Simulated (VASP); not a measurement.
# SrFeO3 (Pm-3m) in VASP: relaxation of cell and atoms with PBEsol+D3(BJ)

Aim: the relaxation of cell and atoms of SrFeO3 with PBEsol+D3(BJ).

All numbers are computed with VASP 6.6.1; they aren't measurements. Logs are shortened: lines on timing, memory, paths and dates and some standing lists are left out, and cuts for length are marked.

### 1 The cell of the first run

It takes space group Pm-3m (No. 221, cubic). Conventional cell: a = 3.829 Å, b = 3.829 Å, c = 3.829 Å, α = 90.00°, β = 90.00°, γ = 90.00°. Within 3.6 Å of Sr (site symmetry m-3m) lie 12 O at 2.71 Å and 8 Fe at 3.32 Å. Within 2.5 Å of Fe (site symmetry m-3m) lie 6 O at 1.91 Å. Within 2.5 Å of O (site symmetry 4/mmm) lie 2 Fe at 1.91 Å.

### 2 Relaxation of cell and atoms, PBEsol+D3(BJ), collinear spin, ferromagnetic start

Input file INCAR:

```
SYSTEM = SrFeO3
ALGO = Normal
EDIFF = 1E-6
EDIFFG = -0.01
ENCUT = 600
GGA = PS
IBRION = 2
ISIF = 3
ISMEAR = -1
ISPIN = 2
IVDW = 12
LASPH = .TRUE.
LCHARG = .FALSE.
LMAXMIX = 4
LORBIT = 11
LREAL = .FALSE.
LWAVE = .FALSE.
MAGMOM = 0 4.5 0 0 0
NELM = 150
NSW = 80
PREC = Accurate
SIGMA = 0.05
```

Input file KPOINTS:

```
k-points
0
G
  7 7 7
  0 0 0
```

Input file POSCAR:

```
SrFeO3
1.0
    3.8288140000      0.0000000000      0.0000000000
    0.0000000000      3.8288140000      0.0000000000
    0.0000000000      0.0000000000      3.8288140000
Sr Fe O
1 1 3
Direct
    0.0000000000      0.0000000000      0.0000000000
    0.5000000000      0.5000000000      0.5000000000
    0.0000000000      0.5000000000      0.5000000000
    0.5000000000      0.0000000000      0.5000000000
    0.5000000000      0.5000000000      0.0000000000
```

Potentials or basis: VASP PAW PBE potentials, release 64 (Sr_sv, Fe, O).

Launch:

```bash
$ cat potpaw_PBE.64/Sr_sv/POTCAR potpaw_PBE.64/Fe/POTCAR potpaw_PBE.64/O/POTCAR > POTCAR
$ mpirun -np 1 vasp_std > vasp.out
```

OUTCAR:

```text
SYSTEM = SrFeO3
   EDIFF = 1E-6
   EDIFFG = -0.01
   ENCUT = 600
   GGA = PS
   IBRION = 2
   ISIF = 3
   ISMEAR = -1
   ISPIN = 2
   IVDW = 12
   LASPH = .TRUE.
   LORBIT = 11
   LREAL = .FALSE.
   NELM = 150
   NSW = 80
   PREC = Accurate
 IVDW          = 12

 ion  position               nearest neighbor table
   1  0.000  0.000  0.000-   3 2.71   4 2.71   5 2.71   3 2.71   4 2.71   3 2.71   5 2.71   3 2.71
                             4 2.71   5 2.71   4 2.71   5 2.71   2 3.32   2 3.32   2 3.32   2 3.32
   2  0.500  0.500  0.500-   3 1.91   4 1.91   5 1.91   5 1.91   4 1.91   3 1.91   1 3.32   1 3.32
                             1 3.32   1 3.32   1 3.32   1 3.32   1 3.32   1 3.32
   3  0.000  0.500  0.500-   2 1.91   2 1.91   1 2.71   1 2.71   1 2.71   1 2.71
   4  0.500  0.000  0.500-   2 1.91   2 1.91   1 2.71   1 2.71   1 2.71   1 2.71
   5  0.500  0.500  0.000-   2 1.91   2 1.91   1 2.71   1 2.71   1 2.71   1 2.71

  LATTYP: Found a simple cubic cell.
 ALAT       =     3.8288140000

  Lattice vectors:

 A1 = (   3.8288140000,   0.0000000000,   0.0000000000)
 A2 = (   0.0000000000,   3.8288140000,   0.0000000000)
 A3 = (   0.0000000000,   0.0000000000,   3.8288140000)

Analysis of symmetry for initial positions (statically):
=====================================================================
 Subroutine PRICEL returns:
 Original cell was already a primitive cell.

 Routine SETGRP: Setting up the symmetry group for a
 simple cubic supercell.

 Subroutine GETGRP returns: Found 48 space group operations
 (whereof 48 operations were pure point group operations)
 out of a pool of 48 trial point group operations.

The static configuration has the point symmetry O_h .

Analysis of symmetry for dynamics (positions and initial velocities):
=====================================================================
 Subroutine PRICEL returns:
 Original cell was already a primitive cell.

 Routine SETGRP: Setting up the symmetry group for a
 simple cubic supercell.

 Subroutine GETGRP returns: Found 48 space group operations
 (whereof 48 operations were pure point group operations)
 out of a pool of 48 trial point group operations.

The dynamic configuration has the point symmetry O_h .

Analysis of structural, dynamic, and magnetic symmetry:
=====================================================================
 Subroutine PRICEL returns:
 Original cell was already a primitive cell.

 Routine SETGRP: Setting up the symmetry group for a
 simple cubic supercell.

 Subroutine GETGRP returns: Found 48 space group operations
 (whereof 48 operations were pure point group operations)
 out of a pool of 48 trial point group operations.

The overall configuration has the point symmetry O_h .

 Subroutine INISYM returns: Found 48 space group operations
 (whereof 48 operations are pure point group operations),
 and found     1 'primitive' translations

----------------------------------------------------------------------------------------

                                     Primitive cell

  volume of cell :      56.1297

  direct lattice vectors                    reciprocal lattice vectors
     3.828814000  0.000000000  0.000000000     0.261177482  0.000000000  0.000000000
     0.000000000  3.828814000  0.000000000     0.000000000  0.261177482  0.000000000
     0.000000000  0.000000000  3.828814000     0.000000000  0.000000000  0.261177482

  length of vectors
     3.828814000  3.828814000  3.828814000     0.261177482  0.261177482  0.261177482

  position of ions in fractional coordinates (direct lattice)
     0.000000000  0.000000000  0.000000000
     0.500000000  0.500000000  0.500000000
     0.000000000  0.500000000  0.500000000
     0.500000000  0.000000000  0.500000000
     0.500000000  0.500000000  0.000000000

  ion indices of the primitive-cell ions
   primitive index   ion index
                 1           1
                 2           2
                 3           3
                 4           4
                 5           5

----------------------------------------------------------------------------------------

 KPOINTS: k-points

Automatic generation of k-mesh.
 Grid dimensions read from file:
 generate k-points for:    7    7    7

 Generating k-lattice:

  Cartesian coordinates                     Fractional coordinates (reciprocal lattice)
     0.037311069  0.000000000  0.000000000     0.142857143  0.000000000  0.000000000
     0.000000000  0.037311069  0.000000000     0.000000000  0.142857143  0.000000000
     0.000000000  0.000000000  0.037311069     0.000000000  0.000000000  0.142857143

  Length of vectors
     0.037311069  0.037311069  0.037311069

  Shift w.r.t. Gamma in fractional coordinates (k-lattice)
     0.000000000  0.000000000  0.000000000

 Subroutine IBZKPT returns following result:
 ===========================================

 Found     20 irreducible k-points:

 Following reciprocal coordinates:
            Coordinates               Weight
  0.000000  0.000000  0.000000      1.000000
  0.142857  0.000000  0.000000      6.000000
  0.285714  0.000000  0.000000      6.000000
  0.428571  0.000000  0.000000      6.000000
  0.142857  0.142857  0.000000     12.000000
  0.285714  0.142857  0.000000     24.000000
[... 12 lines left out ...]
  0.428571  0.428571  0.285714     24.000000
  0.428571  0.428571  0.428571      8.000000
   k-points           NKPTS =     20   k-points in BZ     NKDIM =     20   number of bands    NBANDS=     24
   number of dos      NEDOS =    301   number of ions     NIONS =      5
   total plane-waves  NPLWV =  32768
   dimension x,y,z NGX =    32 NGY =   32 NGZ =   32
   dimension x,y,z NGXF=    64 NGYF=   64 NGZF=   64
   ions per type =               1   1   3
   NGX,Y,Z   is equivalent  to a cutoff of  13.89, 13.89, 13.89 a.u.
   NGXF,Y,Z  is equivalent  to a cutoff of  27.79, 27.79, 27.79 a.u.
 SYSTEM =  SrFeO3
   PREC   = accura    normal or accurate (medium, high low for compatibility)
   ISTART =      0    job   : 0-new  1-cont  2-samecut
   ICHARG =      2    charge: 1-file 2-atom 10-const
   ISPIN  =      2    spin polarized calculation?
   LNONCOLLINEAR =      F non collinear calculations
   LSORBIT =      F    spin-orbit coupling
   LASPH  =      T    aspherical Exc in radial PAW
   ENCUT  =  600.0 eV  44.10 Ry    6.64 a.u.   7.65  7.65  7.65*2*pi/ulx,y,z
   NELM   =    150;   NELMIN=  2; NELMDL= -5     # of ELM steps
   EDIFF  = 0.1E-05   stopping-criterion for ELM
   LREAL  =      F    real-space projection
   EDIFFG = -.1E-01   stopping-criterion for IOM
   NSW    =     80    number of steps for IOM
   IBRION =      2    ionic relax: 0-MD 1-quasi-New 2-CG
   NFREE  =      1    steps in history (QN), initial steepest desc. (CG)
   ISIF   =      3    stress and relaxation
   ISYM   =      2    0-nonsym 1-usesym 2-fastsym
   POTIM  = 0.5000    time-step for ionic-motion
   TEBEG  =    0.0;   TEEND  =   0.0 temperature during run
   PSTRESS=    0.0 pullay stress
   NELECT =      36.0000    total number of electrons
   NUPDOWN=      -1.0000    fix difference up-down
   EMIN   =  10.00;   EMAX   =-10.00  energy-range for DOS
   EFERMI =   0.00;   METHOD = LEGACY
   ISMEAR =    -1;   SIGMA  =   0.05  broadening in eV -4-tet -1-fermi 0-gaus
   EFERMI_NEDOS =   21; number of points for ismear=-14 and -15
   IALGO  =     38    algorithm
   IMIX   =      4    mixing-type and parameters
     AMIX     =   0.40;   BMIX     =  1.00
     AMIX_MAG =   1.60;   BMIX_MAG =  1.00
  volume/ion in A,a.u.               =      11.23        75.76
  Fermi-wavevector in a.u.,A,eV,Ry     =   1.411816  2.667945 27.119460  1.993224
  Thomas-Fermi vector in A             =   2.533628
   LORBIT       =     11    0 simple, 1 ext, 2 COOP (PROOUT), +10 PAW based schemes
   GGA     = PS    functional components
   LHFCALC =     F    Hartree Fock is set to
   AEXX    =    0.0000 exact exchange contribution
   IVDW    =    12    specifies the selected vdW correction
   LEPSILON=     F    determine dielectric tensor
   LRPA    =     F    only Hartree local field effects (RPA)
 conjugate gradient relaxation of ions
 spin polarized calculation
  energy-cutoff  :      600.00
  volume of cell :       56.13
 maximum number of plane-waves:      1888
 NGX is ok and might be reduce to    32
   NGX = 15   NGY = 15   NGZ = 15

--------------------------------------- Ionic step        1  -------------------------------------------

 number of electron      36.0000004 magnetization       3.3075276

 Free energy of the ion-electron system (eV)
  ---------------------------------------------------
  ext. energy  EPLUGINS =         0.00000000
  ---------------------------------------------------
  free energy    TOTEN  =       -36.68533270 eV

  energy without entropy =      -36.66865038  energy(sigma->0) =      -36.67699154

------------------------ aborting loop because EDIFF is reached ----------------------------------------

 Edisp (eV)   -0.98150

 E8    (eV) :    -0.6480

  FORCE on cell =-STRESS in cart. coord.  units (eV):
  Direction    XX          YY          ZZ          XY          YZ          ZX
  --------------------------------------------------------------------------------------
  -------------------------------------------------------------------------------------
  Total      -2.89856    -2.89856    -2.89856    -0.00000    -0.00000     0.00000
  in kB     -82.73715   -82.73715   -82.73715    -0.00000    -0.00000     0.00000
  external pressure =      -82.74 kB  Pullay stress =        0.00 kB
[... 67 lines left out ...]
  energy  without entropy=      -37.6989579952  energy(sigma->0) =      -37.70575776

--------------------------------------- Ionic step        3  -------------------------------------------

 number of electron      36.0000028 magnetization       3.1783374

 Free energy of the ion-electron system (eV)
  ---------------------------------------------------
  ext. energy  EPLUGINS =         0.00000000
  ---------------------------------------------------
  free energy    TOTEN  =       -36.70971282 eV

  energy without entropy =      -36.69694035  energy(sigma->0) =      -36.70332659

 E-fermi :   4.1074     XC(G=0): -12.0308

 val. band max:        4.0807216726   @ k =   0.1429   0.1429   0.0000
 cond. band min:       4.1203572070   @ k =   0.2857   0.1429   0.1429
 fundamental gap:      0.0396355344
 Fermi energy:         4.1073746663

 spin component 1

 k-point     1 :       0.0000    0.0000    0.0000
  band No.  band energies     occupation
      1     -28.6444      1.00000
      2     -14.9561      1.00000
      3     -13.3304      1.00000
      4     -13.3304      1.00000
      5     -10.7149      1.00000
      6     -10.7149      1.00000
[... 529 lines left out ...]
     23      11.2167      0.00000
     24      11.2167      0.00000
 Fermi energy:         4.1073746663

 spin component 2

 k-point     1 :       0.0000    0.0000    0.0000
  band No.  band energies     occupation
      1     -28.6319      1.00000
      2     -14.6863      1.00000
      3     -13.0094      1.00000
      4     -13.0094      1.00000
      5     -10.6965      1.00000
      6     -10.6965      1.00000
[... 565 lines left out ...]
  FREE ENERGIE OF THE ION-ELECTRON SYSTEM (eV)
  ---------------------------------------------------
  free  energy   TOTEN  =       -37.7458237077 eV

  energy  without entropy=      -37.7330512358  energy(sigma->0) =      -37.73943747

 reached required accuracy - stopping structural energy minimisation

 total charge

# of ion       s       p       d       tot
------------------------------------------
    1        2.002   5.778   0.246   8.026
    2        0.457   0.769   6.130   7.356
    3        1.559   3.437   0.000   4.996
    4        1.559   3.437   0.000   4.996
    5        1.559   3.437   0.000   4.996
--------------------------------------------------
tot          7.135  16.859   6.376  30.370

 magnetization (x)

# of ion       s       p       d       tot
------------------------------------------
    1        0.002   0.006   0.007   0.014
    2        0.010   0.007   2.545   2.562
    3        0.009   0.133   0.000   0.142
    4        0.009   0.133   0.000   0.142
    5        0.009   0.133   0.000   0.142
--------------------------------------------------
tot          0.040   0.412   2.552   3.003
```

Wall time 64 s (1 thread of Intel Xeon 6975P-C (Granite Rapids), shared host); peak memory 0.25 GiB.

What came out:

| Item | Value |
| --- | --- |
| Free energy | -37.7458 eV |
| Relaxed volume | 10.65 Å³/atom |
| Relaxed cell | a = 3.762 Å, b = 3.762 Å, c = 3.762 Å, α = 90.00°, β = 90.00°, γ = 90.00° |
| Space group after relaxing (to 0.1 Å) | Pm-3m (No. 221) |
| Energy gained by relaxing | 15.8 meV/atom |
| Ionic steps | 3 |
| Pressure after relaxing | 0.0 GPa |
| Net moment | 3.18 μB per cell |
| Site moments | Sr +0.01; Fe +2.56; O +0.14 μB |
| Valence electrons inside the program's atomic spheres | Sr 8.03; Fe 7.36; O 5.00 |
| Dispersion energy per atom | -0.207 eV |

Step by step:
```tsv
step	energy change (eV)	largest force (eV/Å)	pressure (GPa)	volume (Å³)
1	0.0000	0.0000	-8.27	56.13
2	-0.0457	0.0000	6.31	51.55
3	-0.0790	0.0000	0.03	53.26
```

Final structure:
```cif
data_structure
_symmetry_space_group_name_H-M 'P 1'
_symmetry_Int_Tables_number 1
_cell_length_a 3.7624
_cell_length_b 3.7624
_cell_length_c 3.7624
_cell_angle_alpha 90.000
_cell_angle_beta 90.000
_cell_angle_gamma 90.000
_cell_volume 53.26
loop_
_atom_site_label
_atom_site_type_symbol
_atom_site_fract_x
_atom_site_fract_y
_atom_site_fract_z
_atom_site_occupancy
Sr1 Sr 0.00000 0.00000 0.00000 1
Fe1 Fe 0.50000 0.50000 0.50000 1
O1 O 0.00000 0.50000 0.50000 1
O2 O 0.50000 0.00000 0.50000 1
O3 O 0.50000 0.50000 0.00000 1
```

Levels at points of the mesh, in eV from the Fermi level:
Spin up:
| k point | band 17 | band 18 | band 19 | band 20 | band 21 | band 22 | band 23 | band 24 |
| --- | --- | --- | --- | --- | --- | --- | --- | --- |
| (0.00, 0.00, 0.00) | -1.92 | -1.92 | -1.26 | -1.26 | -1.26 | 4.96 | 4.96 | 6.51 |
Spin down:
| k point | band 13 | band 14 | band 15 | band 16 | band 17 | band 18 | band 19 | band 20 |
| --- | --- | --- | --- | --- | --- | --- | --- | --- |
| (0.00, 0.00, 0.00) | -1.76 | -0.99 | -0.99 | -0.99 | -0.84 | -0.84 | -0.84 | 0.47 |

Caveat: the PAW data sets were made with another functional, which shifts forces and pressure a little; a cell with one magnetic atom can't hold antiferromagnetic order, which such compounds often take; semilocal functionals often make such compounds metallic where correlation or magnetic order opens a gap, which also shifts bond lengths. With open d or f shells a metallic result of PBEsol can be an artefact of self-interaction; +U or a hybrid may open a gap.
